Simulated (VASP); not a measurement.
# Ga: structure and properties in VASP, part 3 of 4

What structure does Ga take at this level, and what are its properties? The start is a cell from a database of measured crystal structures.

VASP 6.6.1; rev-vdW-DF2; plane waves and PAW (Ga_d).

Still holding for the runs below: The k-mesh is coarse for a metal.

So far. Step 3 (Second relaxation): It ends with a largest force of 0.002 eV/Å and a pressure of 0.01 GPa. The volume moved by only 0.05 %, so the volume is settled. Step 4 (Density, ELF and potential (rev-vdW-DF2)): In this run the pressure is 0.02 GPa, small enough to go on. The relaxed cell has a, b, c = 4.580, 7.596, 4.525 Å (conventional setting).

**5. Bands along the symmetry lines (rev-vdW-DF2)**

Levels along the symmetry lines show where the bands peak and cross; KPOINTS_OPT computes them in the converged potential.

Contents of INCAR:

```
SYSTEM = Ga
PREC = Accurate
ENCUT = 400
EDIFF = 1E-06
NELM = 100
ISMEAR = 1
SIGMA = 0.2
LREAL = .FALSE.
ALGO = Normal
GGA = MK
AGGAC = 0
LUSE_VDW = .TRUE.
PARAM1 = 0.1234
PARAM2 = 0.711357
ZAB_VDW = -1.8867
LASPH = .TRUE.
NBANDS = 40
LORBIT = 11
LWAVE = .FALSE.
LCHARG = .FALSE.
KPAR = 4
```

Contents of POSCAR:

```
Ga
1.0
    2.2898477691     -3.7980856546      0.0000000000
    2.2898477691      3.7980856546      0.0000000000
    0.0000000000      0.0000000000      4.5251163768
Ga
4
Direct
    0.8428800631      0.1571199369      0.9119278231
    0.3428800631      0.6571199369      0.5880721769
    0.1571199369      0.8428800631      0.0880721769
    0.6571199369      0.3428800631      0.4119278231
```

Contents of KPOINTS:

```
Automatic mesh
0
Gamma
5 5 4
0 0 0
```

Contents of KPOINTS_OPT:

```
Line mode
16
Line-mode
Reciprocal
  0.00000000   0.00000000   0.00000000 GAMMA
  0.34087067   0.34087067   0.00000000 X

  0.34087067   0.34087067   0.00000000 X
  0.00000000   0.50000000   0.00000000 S

  0.00000000   0.50000000   0.00000000 S
  0.00000000   0.50000000   0.50000000 R

  0.00000000   0.50000000   0.50000000 R
  0.34087067   0.34087067   0.50000000 A

  0.34087067   0.34087067   0.50000000 A
  0.00000000   0.00000000   0.50000000 Z

  0.00000000   0.00000000   0.50000000 Z
  0.00000000   0.00000000   0.00000000 GAMMA

  0.00000000   0.00000000   0.00000000 GAMMA
 -0.50000000   0.50000000   0.00000000 Y

 -0.50000000   0.50000000   0.00000000 Y
 -0.34087067   0.65912933   0.00000000 X1

 -0.34087067   0.65912933   0.00000000 X1
 -0.34087067   0.65912933   0.50000000 A1

 -0.34087067   0.65912933   0.50000000 A1
 -0.50000000   0.50000000   0.50000000 T

 -0.50000000   0.50000000   0.50000000 T
 -0.50000000   0.50000000   0.00000000 Y

  0.00000000   0.00000000   0.50000000 Z
 -0.50000000   0.50000000   0.50000000 T
```

PAW data sets: Ga_d (PBE family, release 64).

Launch:

```
$ mpirun -np 4 vasp_std
```

Output:

```text
[... set-up lines as in an earlier step ...]
 entering main loop
       N       E                     dE             d eps       ncg     rms          rms(c)
DAV:   1     0.388534727610E+03    0.38853E+03   -0.20626E+04  2448   0.213E+03
DAV:   2     0.530989911765E+02   -0.33544E+03   -0.31813E+03  2176   0.497E+02
DAV:   3     0.188508268580E+01   -0.51214E+02   -0.50682E+02  2472   0.136E+02
DAV:   4     0.232319750146E+00   -0.16528E+01   -0.16511E+01  2552   0.284E+01
DAV:   5     0.199397411072E+00   -0.32922E-01   -0.32920E-01  2584   0.408E+00    0.240E+00
DAV:   6     0.283058479554E+00    0.83661E-01   -0.16560E-01  3000   0.492E+00    0.130E+00
DAV:   7     0.299896855639E+00    0.16838E-01   -0.46083E-02  3192   0.207E+00    0.304E-01
DAV:   8     0.300787895350E+00    0.89104E-03   -0.11308E-02  2416   0.977E-01    0.441E-02
DAV:   9     0.300626335129E+00   -0.16156E-03   -0.90898E-04  2440   0.271E-01    0.253E-02
DAV:  10     0.300623064739E+00   -0.32704E-05   -0.16458E-04  2472   0.125E-01    0.429E-03
DAV:  11     0.300621663377E+00   -0.14014E-05   -0.25491E-05  2528   0.502E-02    0.387E-03
DAV:  12     0.300621976461E+00    0.31308E-06   -0.59131E-06  2432   0.242E-02
   1 F= 0.30062198E+00 E0= 0.30116995E+00  d E =-.164392E-02
 Start KPOINTS_OPT (optional k-point list driver)
k-point batch [1-27\192]
       N       E                     dE             ncg
DAV:   1    -0.232428820722E+03   -0.24881E+05     2368
DAV:   2    -0.925951618342E+04   -0.90271E+04     2200
DAV:   3    -0.106291101624E+05   -0.13696E+04     2488
DAV:   4    -0.106753676744E+05   -0.46258E+02     2416
DAV:   5    -0.106762993608E+05   -0.93169E+00     2760
DAV:   6    -0.106763331410E+05   -0.33780E-01     2824
DAV:   7    -0.106763339628E+05   -0.82174E-03     2920
DAV:   8    -0.106763339710E+05   -0.82724E-05     2048
DAV:   9    -0.106763339714E+05   -0.38010E-06     1624
[...]
k-point batch [190-192\192]
       N       E                     dE             ncg
DAV:   1     0.287197427358E+05   -0.46028E+04      264
DAV:   2     0.277290382025E+05   -0.99070E+03      240
DAV:   3     0.275850215464E+05   -0.14402E+03      264
DAV:   4     0.275806167570E+05   -0.44048E+01      304
DAV:   5     0.275805331778E+05   -0.83579E-01      280
DAV:   6     0.275805301729E+05   -0.30050E-02      352
DAV:   7     0.275805301468E+05   -0.26036E-04      296
DAV:   8     0.275805301461E+05   -0.73035E-06      296
```

Wall time 97 s (4 MPI ranks of Intel Xeon Platinum 8259CL at 2.50GHz (Skylake/Cascade Lake), shared host); peak memory 1.6 GiB.

Parts of OUTCAR (step 5):

```text
   k-points           NKPTS =     27   k-points in BZ     NKDIM =     27   number of bands    NBANDS=     40

   NELECT =      52.0000    total number of electrons

 E-fermi :   4.8144

 k-point     1 :       0.0000    0.0000    0.0000
  band No.  band energies     occupation
    ...
     22       0.6135      2.00000
     23       1.1606      2.00000
     24       2.8290      2.00000
     25       3.0927      2.00000
     26       4.3337      2.00352
     27       5.6944     -0.00000
     28       5.9172     -0.00000
     29       5.9951     -0.00000
     30       9.7677      0.00000
     31      10.2658      0.00000
    ...

Total vdW correction in eV:      9.8343995

  Total        0.0149465     -0.0124601     -0.0103087      0.0000000      0.0000000      0.0000000
  in kB        0.3042426     -0.2536296     -0.2098379      0.0000000      0.0000000      0.0000000
  external PRESSURE =      -0.0530750 kB  Pullay stress =       0.0000000 kB

 POSITION                                       TOTAL-FORCE (eV/Angst)
 -----------------------------------------------------------------------------------
      2.28985     -2.60458      4.12658         0.000000      0.003179     -0.000318
      2.28985      1.19351      2.66110         0.000000      0.003179      0.000318
      2.28985      2.60458      0.39854         0.000000     -0.003179      0.000318
      2.28985     -1.19351      1.86402         0.000000     -0.003179     -0.000318
 -----------------------------------------------------------------------------------
    total drift:                                0.000000      0.000000      0.000000

  FREE ENERGIE OF THE ION-ELECTRON SYSTEM (eV)
  ---------------------------------------------------
  free  energy   TOTEN  =         0.3006219765 eV

  energy  without entropy=        0.3022658959  energy(sigma->0) =        0.30116995

Total vdW correction in eV:      9.8344100

[... 10 parts as in an earlier step ...]

[... 6 further parts left out ...]
```

Spin-orbit coupling is off here; it would split degenerate levels.

This step gave:

```yaml
bands: 40
pressure: -0.005307 GPa
```

The electronic bands at the labelled points (eV, zero at the Fermi level; # counts the bands kept):

```
          point     #3     #4     #5     #6     #7     #8    #9   #10
              Γ  -3.65  -1.99  -1.72  -0.48   0.88   1.10  1.18  4.95
0.53 of the way  -4.81  -2.66  -1.56   0.08   0.82   2.05  3.01  3.81
              X  -6.43  -1.03  -1.01  -0.15  -0.10   1.11  2.14  2.57
0.47 of the way  -5.38  -1.45  -1.15  -1.10   0.79   1.01  2.63  3.18
              S  -3.36  -3.36  -1.31  -1.31   0.87   0.87  4.18  4.18
0.47 of the way  -4.41  -4.41  -1.85  -1.85   2.18   2.18  3.51  3.51
              R  -6.20  -6.20  -1.37  -1.37   0.66   0.66  6.99  6.99
0.47 of the way  -6.15  -6.15  -2.53  -2.53   2.31   2.31  5.76  5.76
              A  -5.98  -5.98  -3.47  -3.47   3.77   3.77  5.21  5.21
0.47 of the way  -4.48  -4.48  -1.82  -1.82   2.75   2.75  3.85  3.85
              Z  -0.38  -0.38  -0.02  -0.02   0.16   0.16  2.19  2.19
0.47 of the way  -1.51  -1.20  -0.93  -0.18   0.82   1.04  1.57  3.75
              Γ  -3.65  -1.99  -1.72  -0.48   0.88   1.10  1.18  4.95
0.53 of the way  -4.22  -2.76  -2.14  -2.08   1.87   2.99  3.27  3.70
              Y  -4.32  -3.27  -1.65  -1.39   1.19   1.39  3.15  3.85
0.53 of the way  -6.00  -1.51  -1.46  -1.24   1.45   1.52  1.61  2.30
             X1  -6.43  -1.03  -1.01  -0.15  -0.10   1.11  2.14  2.57
0.53 of the way  -6.20  -4.19  -2.85  -1.95   2.63   3.07  3.98  4.25
             A1  -5.98  -5.98  -3.47  -3.47   3.77   3.77  5.21  5.21
0.47 of the way  -5.32  -5.32  -3.05  -3.05   1.34   1.34  6.52  6.52
              T  -5.23  -5.23  -1.27  -1.27  -1.09  -1.09  6.75  6.75
0.47 of the way  -4.79  -4.43  -2.69  -1.16   0.51   0.88  3.07  4.80
              Y  -4.32  -3.27  -1.65  -1.39   1.19   1.39  3.15  3.85
      jump to Z  -0.38  -0.38  -0.02  -0.02   0.16   0.16  2.19  2.19
0.47 of the way  -2.93  -2.93  -0.70  -0.70  -0.29  -0.29  3.67  3.67
              T  -5.23  -5.23  -1.27  -1.27  -1.09  -1.09  6.75  6.75
```

There is no gap at this level.

**6. Total and projected DOS (rev-vdW-DF2)**

A density of states needs more k-points than a total energy; ISMEAR = -5 takes tetrahedra, and LORBIT projects the states on the PAW spheres. The mesh is finer than in the run before.

INCAR, as its differences from that of step 5:

```diff
@@ -5,3 +5,3 @@
 NELM = 100
-ISMEAR = 1
+ISMEAR = -5
 SIGMA = 0.2
@@ -21 +21,2 @@
 KPAR = 4
+NEDOS = 2001
```

POSCAR is that of step 5.

Contents of KPOINTS:

```
Automatic mesh
0
Gamma
7 7 6
0 0 0
```

Launch:

```
$ mpirun -np 4 vasp_std
```

Output:

```text
[... set-up lines as in an earlier step ...]
 entering main loop
       N       E                     dE             d eps       ncg     rms          rms(c)
DAV:   1     0.380097068983E+03    0.38010E+03   -0.20605E+04  5736   0.212E+03
DAV:   2     0.512989210279E+02   -0.32880E+03   -0.31293E+03  5144   0.483E+02
DAV:   3     0.191941962501E+01   -0.49380E+02   -0.48857E+02  5856   0.134E+02
DAV:   4     0.343184459980E+00   -0.15762E+01   -0.15748E+01  6000   0.278E+01
DAV:   5     0.311598138687E+00   -0.31586E-01   -0.31612E-01  6224   0.402E+00    0.244E+00
DAV:   6     0.395613511952E+00    0.84015E-01   -0.16675E-01  6976   0.494E+00    0.132E+00
DAV:   7     0.412499949169E+00    0.16886E-01   -0.47928E-02  7672   0.209E+00    0.304E-01
DAV:   8     0.413263091683E+00    0.76314E-03   -0.12159E-02  5608   0.101E+00    0.468E-02
DAV:   9     0.413141814999E+00   -0.12128E-03   -0.98102E-04  5960   0.284E-01    0.257E-02
DAV:  10     0.413155004344E+00    0.13189E-04   -0.17392E-04  5816   0.128E-01    0.541E-03
DAV:  11     0.413149099015E+00   -0.59053E-05   -0.27259E-05  5968   0.516E-02    0.441E-03
DAV:  12     0.413152043882E+00    0.29449E-05   -0.75975E-06  5792   0.283E-02    0.512E-04
DAV:  13     0.413152612222E+00    0.56834E-06   -0.68117E-07  3832   0.632E-03
   1 F= 0.41315261E+00 E0= 0.41315261E+00  d E =0.000000E+00
 -----------------------------------------------------------------------------
|                                                                             |
|           W    W    AA    RRRRR   N    N  II  N    N   GGGG   !!!           |
|           W    W   A  A   R    R  NN   N  II  NN   N  G    G  !!!           |
|           W    W  A    A  R    R  N N  N  II  N N  N  G       !!!           |
|           W WW W  AAAAAA  RRRRR   N  N N  II  N  N N  G  GGG   !            |
|           WW  WW  A    A  R   R   N   NN  II  N   NN  G    G                |
|           W    W  A    A  R    R  N    N  II  N    N   GGGG   !!!           |
|                                                                             |
|     Tetrahedron method does not include variations of the Fermi             |
|     occupations, so forces and stress will be inaccurate. We suggest        |
|     using a different smearing scheme ISMEAR = 1 or 2 for metals in         |
|     relaxations.                                                            |
|                                                                             |
 -----------------------------------------------------------------------------
```

Elapsed: 67 s, on 4 MPI ranks; peak memory 1.6 GiB.

OUTCAR, selected parts (step 6):

```text
   k-points           NKPTS =     64   k-points in BZ     NKDIM =     64   number of bands    NBANDS=     40

   NELECT =      52.0000    total number of electrons

 E-fermi :   4.7605

 k-point     1 :       0.0000    0.0000    0.0000
  band No.  band energies     occupation
    ...
     22       0.6316      2.00000
     23       1.1556      2.00000
     24       2.8191      2.00000
     25       3.0833      2.00000
     26       4.3472      2.00107
     27       5.7000      0.00000
     28       5.9249      0.00000
     29       6.0059      0.00000
     30       9.7564      0.00000
     31      10.2574      0.00000
    ...

Total vdW correction in eV:      9.8380846

  Total       -0.5555718      0.3454827      0.4686294      0.0000000      0.0000000      0.0000000
  in kB      -11.3088814      7.0324357      9.5391350      0.0000000      0.0000000      0.0000000
  external PRESSURE =       1.7542298 kB  Pullay stress =       0.0000000 kB

 POSITION                                       TOTAL-FORCE (eV/Angst)
 -----------------------------------------------------------------------------------
      2.28985     -2.60458      4.12658         0.000000     -0.139219      0.037068
      2.28985      1.19351      2.66110         0.000000     -0.139219     -0.037068
      2.28985      2.60458      0.39854         0.000000      0.139219     -0.037068
      2.28985     -1.19351      1.86402         0.000000      0.139219      0.037068
 -----------------------------------------------------------------------------------
    total drift:                                0.000000      0.000000      0.000000

  FREE ENERGIE OF THE ION-ELECTRON SYSTEM (eV)
  ---------------------------------------------------
  free  energy   TOTEN  =         0.4131526122 eV

  energy  without entropy=        0.4131526122  energy(sigma->0) =        0.41315261

Total vdW correction in eV:      9.8380891

[... 7 parts as in an earlier step ...]

[... 9 further parts left out ...]
```

On this mesh force components of up to 0.14 eV/Å appear, so the relaxed positions are not converged with the sampling. With tetrahedra the forces and stress of a metal are not exact derivatives of the energy.

Numbers from this step:

- SCF cycles: 13
- irreducible k-points: 64
- free energy (TOTEN): 0.4132 eV
- Fermi energy: 4.761 eV
- pressure: 0.1754 GPa
- DOS at the Fermi level: 0.5376 states/eV/cell

The density of states has structure finer than the step of the table below, so its rows give means over 0.5 eV, whole bins alone (the curve runs from -12.0 to 4.57 eV). Peaks (eV: height): total -1.45: 2.60, 1.31: 2.49, 2.98: 2.23, 4.01: 2.10; Ga p -1.45: 1.10, 1.31: 0.768, 2.98: 0.798, 4.01: 0.808; Ga s -8.58: 0.474, -6.99: 0.609, -5.12: 0.629, 1.31: 0.533; Ga d -1.45: 0.08, 1.31: 0.163, 2.98: 0.180, 4.01: 0.190.

States under -12.0 eV and over 4.6 eV are left out. Table of density of states by energy, zero at the Fermi level; means over each step; values in states/eV/cell:

```
energy (eV)   total     Ga p     Ga s     Ga d
      -11.5       0        0        0        0
      -11.0  0.0158   1.0e-4  0.00849        0
      -10.5   0.303  0.00524    0.161   8.1e-4
      -10.0   0.514   0.0162    0.268  0.00322
       -9.5   0.695   0.0317    0.355  0.00671
       -9.0   0.893   0.0525    0.450   0.0115
       -8.5   0.897   0.0632    0.446   0.0136
       -8.0   0.817   0.0668    0.401   0.0146
       -7.5    1.06   0.0950    0.517   0.0217
       -7.0    1.18    0.115    0.576   0.0263
       -6.5   0.844   0.0912    0.402   0.0183
       -6.0   0.837    0.108    0.383   0.0190
       -5.5    1.27    0.187    0.559   0.0306
       -5.0    1.40    0.225    0.600   0.0349
       -4.5    1.16    0.204    0.487   0.0316
       -4.0   0.946    0.187    0.373   0.0275
       -3.5   0.997    0.222    0.364   0.0302
       -3.0    1.30    0.356    0.367   0.0369
       -2.5    1.30    0.420    0.261   0.0360
       -2.0    1.56    0.580    0.214   0.0454
       -1.5    2.24    0.935    0.183   0.0684
       -1.0    1.81    0.798    0.118   0.0605
       -0.5    1.49    0.652    0.132   0.0585
        0.0   0.670    0.291   0.0584   0.0308
        0.5   0.884    0.328    0.134   0.0521
        1.0    1.70    0.575    0.330    0.106
        1.5    2.26    0.709    0.455    0.152
        2.0    1.62    0.539    0.292    0.115
        2.5    1.58    0.552    0.252    0.118
        3.0    2.03    0.724    0.291    0.162
        3.5    1.64    0.609    0.224    0.136
        4.0    1.90    0.730    0.203    0.172
```

Force by atom:

```
atom  x (eV/Å)  y (eV/Å)  z (eV/Å)   size
 Ga1     0.000    -0.139     0.037  0.144
 Ga2     0.000    -0.139    -0.037  0.144
 Ga3     0.000     0.139    -0.037  0.144
 Ga4     0.000     0.139     0.037  0.144
```

The finer mesh and the other smearing move the Fermi level by -0.05 eV from the 5×5×4 run, one measure of the sampling error in the zero of the bands above. Of the states within 0.3 eV of the Fermi level, the largest shares in the PAW spheres are Ga p 43 % and Ga s 9 %. The rest lies in smaller channels or between the spheres.

(Part 3 of 4 ends here.)

[Lines on the potential files, build, host, timing and source positions are cut from VASP's logs without a mark.]

[Logs are printed without paths, hosts, clocks, repeated set-up lines and the standing remarks that a program may print on its own settings, such as how far it seeks lower states.]

[Hosts, paths, dates, database ids (printed as entryN), source tags and the programs' standing remarks are cut or masked in the printed files.]

[A measured line is paired with the nearest computed mode of its activity, which favours agreement.]

[In band tables of VASP the shares of atoms and orbitals are scaled to a sum of 1 inside the atoms' spheres.]
